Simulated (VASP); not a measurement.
# ScHO2 (R-3m) in VASP: a series of runs

Runs on ScHO2. Level: PBEsol. Tasks: single point, relaxation of the atoms.

All numbers are computed with VASP 6.6.1; they aren't measurements. Logs are shortened: lines on timing, memory, paths and dates and some standing lists are left out, and cuts for length are marked.

### 1 The cell of the first run

It takes space group R-3m (No. 166, trigonal). The conventional cell has a = 3.210 Å, b = 3.210 Å, c = 13.492 Å, α = 90.00°, β = 90.00°, γ = 120.00°. Sc (site symmetry -3m) has 6 O at 2.12 Å within 2.8 Å. Within 1.6 Å of H (site symmetry -3m) lie 2 O at 1.22 Å. Within 1.6 Å of O (site symmetry 3m) lie 1 H at 1.22 Å.

### 2 Single point, PBEsol (strain hydro of +0.005, then relaxed in part)

INCAR

```
ALGO = Normal ; EDIFF = 1E-6
ENCUT = 520 ; GGA = PS
ISIF = 2 ; ISMEAR = 0
LASPH = T ; LCHARG = T
LELF = T ; LREAL = F
LVHAR = T ; LWAVE = F
NBANDS = 20 ; NELM = 100
PREC = Accurate ; SIGMA = 0.01
```

KPOINTS

```
k-points
0
Gamma
  6 6 6
```

POSCAR

```
ScHO2
1.0
    1.6048746350      0.9265748027      4.4974616149
   -1.6048746350      0.9265748027      4.4974616149
    0.0000000000     -1.8531496049      4.4974616150
Sc H O
1 1 2
Direct
    0.0000000000      0.0000000000      0.0000000000
    0.5000000000      0.5000000000      0.5000000000
    0.5900910510      0.5900910510      0.5900910510
    0.4099089490      0.4099089490      0.4099089490
```

Potentials or basis: VASP PAW PBE potentials, release 64 (Sc_sv, H, O).

Started as:

```bash
cat potpaw_PBE.64/Sc_sv/POTCAR potpaw_PBE.64/H/POTCAR potpaw_PBE.64/O/POTCAR > POTCAR
mpirun -np 1 vasp_std > vasp.out
```

OUTCAR:

```text
EDIFF = 1E-6
   ENCUT = 520
   GGA = PS
   ISIF = 2
   ISMEAR = 0
   LASPH = T
   LREAL = F
   NELM = 100
   PREC = Accurate

 ion  position               nearest neighbor table
   1  0.000  0.000  0.000-   3 2.12   3 2.12   4 2.12   4 2.12   3 2.12   4 2.12
   2  0.500  0.500  0.500-   3 1.22   4 1.22
   3  0.590  0.590  0.590-   2 1.22   1 2.12   1 2.12   1 2.12
   4  0.410  0.410  0.410-   2 1.22   1 2.12   1 2.12   1 2.12

  LATTYP: Found a trigonal (rhomboedric) cell.
 ALAT       =     4.8642907434
 COS(alpha) =     0.7822926100

  Lattice vectors:

 A1 = (   1.6048746350,   0.9265748027,   4.4974616149)
 A2 = (  -1.6048746350,   0.9265748027,   4.4974616149)
 A3 = (   0.0000000000,  -1.8531496049,   4.4974616150)

Analysis of symmetry for initial positions (statically):
=====================================================================
 Subroutine PRICEL returns:
 Original cell was already a primitive cell.

 Routine SETGRP: Setting up the symmetry group for a
 trigonal (rhombohedral) supercell.

 Subroutine GETGRP returns: Found 12 space group operations
 (whereof 12 operations were pure point group operations)
 out of a pool of 12 trial point group operations.

The static configuration has the point symmetry D_3d.

Analysis of symmetry for dynamics (positions and initial velocities):
=====================================================================
 Subroutine PRICEL returns:
 Original cell was already a primitive cell.

 Routine SETGRP: Setting up the symmetry group for a
 trigonal (rhombohedral) supercell.

 Subroutine GETGRP returns: Found 12 space group operations
 (whereof 12 operations were pure point group operations)
 out of a pool of 12 trial point group operations.

The dynamic configuration has the point symmetry D_3d.

 Subroutine INISYM returns: Found 12 space group operations
 (whereof 12 operations are pure point group operations),
 and found     1 'primitive' translations

----------------------------------------------------------------------------------------

                                     Primitive cell

  volume of cell :      40.1273

  direct lattice vectors                    reciprocal lattice vectors
     1.604874635  0.926574803  4.497461615     0.311550815  0.179873947  0.074115882
    -1.604874635  0.926574803  4.497461615    -0.311550815  0.179873947  0.074115882
     0.000000000 -1.853149605  4.497461615     0.000000000 -0.359747893  0.074115882

  length of vectors
     4.864290743  4.864290743  4.864290743     0.367303295  0.367303295  0.367303295

  position of ions in fractional coordinates (direct lattice)
     0.000000000  0.000000000  0.000000000
     0.500000000  0.500000000  0.500000000
     0.590091051  0.590091051  0.590091051
     0.409908949  0.409908949  0.409908949

  ion indices of the primitive-cell ions
   primitive index   ion index
                 1           1
                 2           2
                 3           3
                 4           4

----------------------------------------------------------------------------------------

 KPOINTS: k-points

Automatic generation of k-mesh.
 Grid dimensions read from file:
 generate k-points for:    6    6    6

 Generating k-lattice:

  Cartesian coordinates                     Fractional coordinates (reciprocal lattice)
     0.051925136  0.029978991  0.012352647     0.166666667  0.000000000 -0.000000000
    -0.051925136  0.029978991  0.012352647     0.000000000  0.166666667 -0.000000000
     0.000000000 -0.059957982  0.012352647     0.000000000  0.000000000  0.166666667

  Length of vectors
     0.061217216  0.061217216  0.061217216

  Shift w.r.t. Gamma in fractional coordinates (k-lattice)
     0.000000000  0.000000000  0.000000000

 Subroutine IBZKPT returns following result:
 ===========================================

 Found     32 irreducible k-points:

 Following reciprocal coordinates:
            Coordinates               Weight
  0.000000  0.000000  0.000000      1.000000
  0.166667  0.000000  0.000000      6.000000
  0.333333  0.000000  0.000000      6.000000
  0.500000  0.000000 -0.000000      3.000000
  0.166667  0.166667  0.000000      6.000000
  0.333333  0.166667  0.000000     12.000000
[... 16 lines left out ...]
  0.500000  0.500000  0.166667      6.000000
 -0.333333  0.500000  0.166667     12.000000
 [... further k-points ...]
   k-points           NKPTS =     32   k-points in BZ     NKDIM =     32   number of bands    NBANDS=     20
   number of dos      NEDOS =    301   number of ions     NIONS =      4
   total plane-waves  NPLWV =  46656
   dimension x,y,z NGX =    36 NGY =   36 NGZ =   36
   dimension x,y,z NGXF=    72 NGYF=   72 NGZF=   72
   ions per type =               1   1   2
   NGX,Y,Z   is equivalent  to a cutoff of  12.30, 12.30, 12.30 a.u.
   NGXF,Y,Z  is equivalent  to a cutoff of  24.61, 24.61, 24.61 a.u.
 SYSTEM =  unknown system
   PREC   = accura    normal or accurate (medium, high low for compatibility)
   ISTART =      0    job   : 0-new  1-cont  2-samecut
   ICHARG =      2    charge: 1-file 2-atom 10-const
   ISPIN  =      1    spin polarized calculation?
   LNONCOLLINEAR =      F non collinear calculations
   LSORBIT =      F    spin-orbit coupling
   LASPH  =      T    aspherical Exc in radial PAW
   ENCUT  =  520.0 eV  38.22 Ry    6.18 a.u.   9.04  9.04  9.04*2*pi/ulx,y,z
   NELM   =    100;   NELMIN=  2; NELMDL= -5     # of ELM steps
   EDIFF  = 0.1E-05   stopping-criterion for ELM
   LREAL  =      F    real-space projection
   EDIFFG = 0.1E-04   stopping-criterion for IOM
   NSW    =      0    number of steps for IOM
   IBRION =     -1    ionic relax: 0-MD 1-quasi-New 2-CG
   NFREE  =      0    steps in history (QN), initial steepest desc. (CG)
   ISIF   =      2    stress and relaxation
   ISYM   =      2    0-nonsym 1-usesym 2-fastsym
   POTIM  = 0.5000    time-step for ionic-motion
   TEBEG  =    0.0;   TEEND  =   0.0 temperature during run
   PSTRESS=    0.0 pullay stress
   NELECT =      24.0000    total number of electrons
   NUPDOWN=      -1.0000    fix difference up-down
   EMIN   =  10.00;   EMAX   =-10.00  energy-range for DOS
   EFERMI =   0.00;   METHOD = LEGACY
   ISMEAR =     0;   SIGMA  =   0.01  broadening in eV -4-tet -1-fermi 0-gaus
   EFERMI_NEDOS =   21; number of points for ismear=-14 and -15
   IALGO  =     38    algorithm
   IMIX   =      4    mixing-type and parameters
     AMIX     =   0.40;   BMIX     =  1.00
     AMIX_MAG =   1.60;   BMIX_MAG =  1.00
  volume/ion in A,a.u.               =      10.03        67.70
  Fermi-wavevector in a.u.,A,eV,Ry     =   1.379320  2.606537 25.885419  1.902525
  Thomas-Fermi vector in A             =   2.504301
   LORBIT       =      0    0 simple, 1 ext, 2 COOP (PROOUT), +10 PAW based schemes
   GGA     = PS    functional components
   LHFCALC =     F    Hartree Fock is set to
   AEXX    =    0.0000 exact exchange contribution
   IVDW    =     0    specifies the selected vdW correction
   LEPSILON=     F    determine dielectric tensor
   LRPA    =     F    only Hartree local field effects (RPA)
 non-spin polarized calculation
 Gauss-broadening in eV      SIGMA  =   0.01
  energy-cutoff  :      520.00
  volume of cell :       40.13
 maximum number of plane-waves:      1090
   NGX = 19   NGY = 19   NGZ = 19

 number of electron      24.0000003 magnetization

 Free energy of the ion-electron system (eV)
  ---------------------------------------------------
  ext. energy  EPLUGINS =         0.00000000
  ---------------------------------------------------
  free energy    TOTEN  =       -30.87477047 eV

  energy without entropy =      -30.87477047  energy(sigma->0) =      -30.87477047

 E-fermi :   1.4451     XC(G=0): -10.4947

 val. band max:        1.3723565886   @ k =  -0.1667   0.1667   0.0000
 cond. band min:       5.4122502628   @ k =   0.5000   0.5000  -0.0000
 fundamental gap:      4.0398936742
 Fermi energy:         1.4450931403

 k-point     1 :       0.0000    0.0000    0.0000
  band No.  band energies     occupation
      1     -45.6252      2.00000
      2     -24.5143      2.00000
      3     -24.1410      2.00000
      4     -24.1410      2.00000
      5     -16.2033      2.00000
      6     -13.8794      2.00000
[... 12 lines left out ...]
     19      12.2598      0.00000
     20      16.4317      0.00000

 k-point     2 :       0.1667    0.0000    0.0000
  band No.  band energies     occupation
      1     -45.6090      2.00000
      2     -24.4751      2.00000
      3     -24.3096      2.00000
      4     -24.1686      2.00000
      5     -15.9504      2.00000
      6     -14.0361      2.00000
[... 12 lines left out ...]
     19      13.4621      0.00000
     20      16.4319      0.00000

 k-point     3 :       0.3333    0.0000    0.0000
  band No.  band energies     occupation
      1     -45.5764      2.00000
      2     -24.6337      2.00000
      3     -24.3846      2.00000
      4     -24.2230      2.00000
      5     -15.4422      2.00000
      6     -14.3575      2.00000
[... 12 lines left out ...]
     19      14.0371      0.00000
     20      15.3804      0.00000

 k-point     4 :       0.5000    0.0000   -0.0000
  band No.  band energies     occupation
      1     -45.5600      2.00000
      2     -24.7820      2.00000
      3     -24.3424      2.00000
      4     -24.2499      2.00000
      5     -15.1668      2.00000
      6     -14.5399      2.00000
[... 12 lines left out ...]
     19      12.7630      0.00000
     20      15.7237      0.00000

 k-point     5 :       0.1667    0.1667    0.0000
  band No.  band energies     occupation
      1     -45.6090      2.00000
      2     -24.4760      2.00000
      3     -24.3092      2.00000
      4     -24.1687      2.00000
      5     -15.9366      2.00000
      6     -14.0610      2.00000
[... 12 lines left out ...]
     19      13.1900      0.00000
     20      16.2412      0.00000

 k-point     6 :       0.3333    0.1667    0.0000
  band No.  band energies     occupation
      1     -45.5846      2.00000
      2     -24.5169      2.00000
      3     -24.4176      2.00000
      4     -24.2399      2.00000
      5     -15.6026      2.00000
      6     -14.2396      2.00000
[... 12 lines left out ...]
     19      14.0095      0.00000
     20      15.5197      0.00000

 k-point     7 :       0.5000    0.1667   -0.0000
  band No.  band energies     occupation
      1     -45.5601      2.00000
      2     -24.6938      2.00000
      3     -24.3609      2.00000
      4     -24.3275      2.00000
      5     -15.3056      2.00000
      6     -14.3719      2.00000
[... 12 lines left out ...]
     19      13.3978      0.00000
     20      14.7469      0.00000
[... 277 lines left out ...]
 k-point    20 :       0.5000    0.3333    0.1667
  band No.  band energies     occupation
      1     -45.5845      2.00000
      2     -24.5137      2.00000
      3     -24.4233      2.00000
      4     -24.2402      2.00000
      5     -15.5169      2.00000
      6     -14.3675      2.00000
[... 12 lines left out ...]
     19      13.1443      0.00000
     20      15.4827      0.00000

 k-point    21 :      -0.3333    0.3333    0.1667
  band No.  band energies     occupation
      1     -45.5600      2.00000
      2     -24.6897      2.00000
      3     -24.3628      2.00000
      4     -24.3284      2.00000
      5     -15.4393      2.00000
      6     -14.2250      2.00000
[... 12 lines left out ...]
     19      13.3446      0.00000
     20      15.0263      0.00000

 k-point    22 :      -0.1667    0.3333    0.1667
  band No.  band energies     occupation
      1     -45.5601      2.00000
      2     -24.6907      2.00000
      3     -24.3613      2.00000
      4     -24.3275      2.00000
      5     -15.4805      2.00000
      6     -14.1623      2.00000
[... 12 lines left out ...]
     19      12.9497      0.00000
     20      15.3022      0.00000

 k-point    23 :       0.5000    0.5000    0.1667
  band No.  band energies     occupation
      1     -45.5763      2.00000
      2     -24.6246      2.00000
      3     -24.3916      2.00000
      4     -24.2234      2.00000
      5     -15.6261      2.00000
      6     -14.1665      2.00000
[... 12 lines left out ...]
     19      13.2656      0.00000
     20      14.4808      0.00000

 k-point    24 :      -0.3333    0.5000    0.1667
  band No.  band energies     occupation
      1     -45.5600      2.00000
      2     -24.6860      2.00000
      3     -24.3639      2.00000
      4     -24.3288      2.00000
      5     -15.5639      2.00000
      6     -14.0763      2.00000
[... 12 lines left out ...]
     19      13.6960      0.00000
     20      14.6827      0.00000

 [... further k-points ...]

------------------------ aborting loop because EDIFF is reached ----------------------------------------

  FORCE on cell =-STRESS in cart. coord.  units (eV):
  Direction    XX          YY          ZZ          XY          YZ          ZX
  --------------------------------------------------------------------------------------
  -------------------------------------------------------------------------------------
  Total       -0.2727829     -0.2727829     -0.3236994      0.0000000     -0.0000000      0.0000000
  in kB      -10.8914909    -10.8914909    -12.9244513      0.0000000     -0.0000000      0.0000000
  external PRESSURE =     -11.5691443 kB  Pullay stress =       0.0000000 kB

 VOLUME and BASIS-vectors are now :
 -----------------------------------------------------------------------------
  energy-cutoff  :      520.00
  volume of cell :       40.13
      direct lattice vectors                 reciprocal lattice vectors
     1.604874635  0.926574803  4.497461615     0.311550815  0.179873947  0.074115882
    -1.604874635  0.926574803  4.497461615    -0.311550815  0.179873947  0.074115882
     0.000000000 -1.853149605  4.497461615     0.000000000 -0.359747893  0.074115882

 POSITION                                       TOTAL-FORCE (eV/Angst)
 -----------------------------------------------------------------------------------
      0.00000      0.00000      0.00000         0.000000     -0.000000     -0.000000
      0.00000      0.00000      6.74619         0.000000     -0.000000      0.000000
      0.00000      0.00000      7.96174         0.000000     -0.000000     -0.028729
      0.00000      0.00000      5.53065         0.000000      0.000000      0.028729
 -----------------------------------------------------------------------------------
    total drift:                                0.000000      0.000000     -0.000000

  FREE ENERGIE OF THE ION-ELECTRON SYSTEM (eV)
  ---------------------------------------------------
  free  energy   TOTEN  =       -30.8747704654 eV

  energy  without entropy=      -30.8747704654  energy(sigma->0) =      -30.87477047
```

Run time: 19 s. Hardware: 1 thread of Intel Xeon Platinum 8559C (Emerald Rapids), shared host; peak memory 0.2 GiB.

Results:

```
Free energy            : -30.8748 eV
Pressure               : -1.2 GPa
Largest force          : 0.029 eV/Å
Band gap on the k mesh : 4.04 eV, indirect (least direct gap 4.42 eV)
```

Forces on the atoms (eV/Å):
```
Sc   0.000  0.000  0.000
H    0.000  0.000  0.000
O    0.000  0.000 -0.029
O    0.000  0.000  0.029
```

Levels at points of the mesh, in eV from the valence-band top:
```
           k point  band 8  band 9  band 10  band 11  band 12  band 13  band 14  band 15  band 16  band 17
(0.00, 0.00, 0.00)   -2.31   -2.31    -0.53    -0.53    -0.12     4.72     4.88     4.88     6.17     8.06
(0.50, 0.00, 0.00)   -3.77   -2.11    -1.27    -1.26    -0.78     4.41     5.65     6.07     7.84     7.94
(0.50, 0.50, 0.00)   -2.61   -2.49    -1.69    -1.26    -0.69     4.04     5.77     6.09     7.37     8.12
(0.50, 0.50, 0.50)   -2.66   -2.58    -2.58    -0.07    -0.07     4.92     4.92     5.77     7.18     7.81
```

Caveat: the cell differs from its parent crystal (strain hydro of +0.005, then relaxed in part); the PAW data sets were made with another functional, which shifts forces and pressure a little.

### 3 Relaxation of the atoms, PBEsol (strain hydro of +0.005)

INCAR

```
PREC = Accurate
ENCUT = 520
EDIFF = 1E-7
ISMEAR = 0
SIGMA = 0.01
LREAL = F
LASPH = T
NELM = 80
ALGO = Normal
ISIF = 2
LWAVE = F
LCHARG = F
GGA = PS
IBRION = 2
NSW = 50
EDIFFG = -0.002
```

KPOINTS

```
regular mesh
0
Gamma
  6 6 6
```

Edit POSCAR of step 2 so:

```diff
@@ -10,3 +10,3 @@
     0.5000000000      0.5000000000      0.5000000000
-    0.5900910510      0.5900910510      0.5900910510
-    0.4099089490      0.4099089490      0.4099089490
+    0.5900200120      0.5900200120      0.5900200120
+    0.4099799880      0.4099799880      0.4099799880
```

Potentials or basis: VASP PAW PBE potentials, release 64 (Sc_sv, H, O).

Started as:

```bash
cat potpaw_PBE.64/Sc_sv/POTCAR potpaw_PBE.64/H/POTCAR potpaw_PBE.64/O/POTCAR > POTCAR
mpirun -np 1 vasp_std > vasp.out
```

Wall time 28 s (1 thread of Intel Xeon Platinum 8559C (Emerald Rapids), shared host); peak memory 0.21 GiB.

The run converged. Its results:

- Free energy: -30.8748 eV
- Energy gained by relaxing: 0.0 meV/atom
- Ionic steps: 2
- Pressure after relaxing: -1.2 GPa
- Band gap on the k mesh: 4.04 eV, indirect (least direct gap 4.42 eV)

Stress tensor (GPa, compression positive):
```
-1.17  0.00  0.00
 0.00 -1.17  0.00
 0.00  0.00 -1.25
```

Final structure:
```xyz
4
Lattice="1.6049 0.9266 4.4975 -1.6049 0.9266 4.4975 0.0000 -1.8531 4.4975" Properties=species:S:1:pos:R:3 pbc="T T T"
Sc    0.0000    0.0000    0.0000
H     0.0000    0.0000    6.7462
O     0.0000    0.0000    7.9609
O     0.0000    0.0000    5.5314
```

Levels at points of the mesh, in eV from the valence-band top:
| k point | band 8 | band 9 | band 10 | band 11 | band 12 | band 13 | band 14 | band 15 | band 16 |
| --- | --- | --- | --- | --- | --- | --- | --- | --- | --- |
| (0.00, 0.00, 0.00) | -2.30 | -2.30 | -0.53 | -0.53 | -0.12 | 4.71 | 4.88 | 4.88 | 6.17 |
| (0.50, 0.00, 0.00) | -3.77 | -2.11 | -1.27 | -1.26 | -0.78 | 4.41 | 5.65 | 6.07 | 7.83 |
| (0.50, 0.50, 0.00) | -2.61 | -2.49 | -1.69 | -1.26 | -0.69 | 4.04 | 5.77 | 6.09 | 7.36 |
| (0.50, 0.50, 0.50) | -2.66 | -2.58 | -2.58 | -0.07 | -0.07 | 4.91 | 4.91 | 5.77 | 7.18 |

Caveat: the cell differs from its parent crystal (strain hydro of +0.005); the PAW data sets were made with another functional, which shifts forces and pressure a little.
